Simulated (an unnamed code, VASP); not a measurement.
**Two plane-wave programs on HfMoC2**

The input INCAR:

```
PREC     = Accurate       # precision mode
ENCUT    = 520            # plane-wave cutoff, eV
EDIFF    = 1E-7           # SCF threshold, eV
ISMEAR   = -1             # smearing method
SIGMA    = 0.1            # smearing width, eV
LREAL    = False          # projectors in reciprocal space
LASPH    = True           # aspherical terms in the spheres
NELM     = 80             # most SCF steps
ALGO     = Normal         # electronic algorithm
ISIF     = 2              # what is computed and relaxed
LWAVE    = False          # write WAVECAR
LCHARG   = True           # write CHGCAR
GGA      = PE             # functional
LELF     = True           # ELF
LVHAR    = True         
NBANDS   = 24             # bands
```

Contents of KPOINTS:

```
Automatic mesh
0
Gamma
  5 5 4
```

The input POSCAR:

```
HfMoC2
1.0
    3.2670000000     -0.0400900000      0.0517900000
   -0.0400900000      3.2546000000     -0.0112900000
    0.0727900000     -0.0158600000      4.5044000000
Hf Mo C
1 1 2
Direct
    0.0187300000      0.9801900000      0.9896300000
    0.5213800000      0.4956300000      0.5022600000
    0.9977210776      0.0183987742      0.4696624433
    0.4756000000      0.5198300000      0.0385700000
```

Input for the unnamed code:

```yaml
crystal:
  lattice:
    - [3.267, -0.04009, 0.05179]
    - [-0.04009, 3.2546, -0.01129]
    - [0.07279, -0.01586, 4.5044]
  atoms:
    - { symbol: Hf, position: [0.01873, 0.98019, 0.98963] }
    - { symbol: Mo, position: [0.52138, 0.49563, 0.50226] }
    - { symbol: C, position: [0.997721077628275, 0.01839877418187368, 0.46966244326661594] }
    - { symbol: C, position: [0.4756, 0.51983, 0.03857] }
basis:
  ecutwfc: 540.0
  xc_grid: 2
kpoints:
  mp_grid:
    grid: [5, 5, 4]
hamiltonian:
  xc: pbe
scf:
  convergence:
    dr2_threshold: 1.0e-09
  occupations:
    method: fermi_dirac
    width: 0.1
output:
  forces: true
  stress: true
```

The cell comes from a database or a generator and needn't be the stable form of this composition.

Alike in both runs: task single point; functional PBE; k mesh 5 × 5 × 4; occupations fermi-dirac, width 0.1 eV; no spin polarisation.

|  | VASP | unnamed code |
| --- | --- | --- |
| version | VASP 6.6.1 | unnamed code |
| potentials or method | VASP PAW PBE potentials, release 64 (Hf_pv, Mo_sv, C) | plane waves, PAW |
| plane-wave cutoff (eV) | 520 | 540 |
| valence electrons in the cell | 32 | 48 |

The unnamed code gave:

* pressure (GPa): -8.2
* largest component of the traceless stress (GPa): 7.84
* rms of the force components (eV/Å): 1.035

Question: Which values does VASP return?

Answer: Pressure (GPa): -8.4; largest component of the traceless stress (GPa): 7.95; rms of the force components (eV/Å): 1.035.

Atom by atom the forces differ by 0.006 eV/Å (rms over components). With one functional, cell and mesh, what is left measures potentials, basis and numerics. The two sets of potentials don't hold the same shells in valence. The unnamed code warned: «stress_scf_threshold_loose».

Caveats: the k mesh is coarse (spacing up to 0.39 Å⁻¹), so the values aren't converged; forces of over 1 eV/Å show positions far from the minimum, so gaps and moduli don't describe the material at rest. The runs have no spin-orbit coupling, so splittings on Hf are missing.
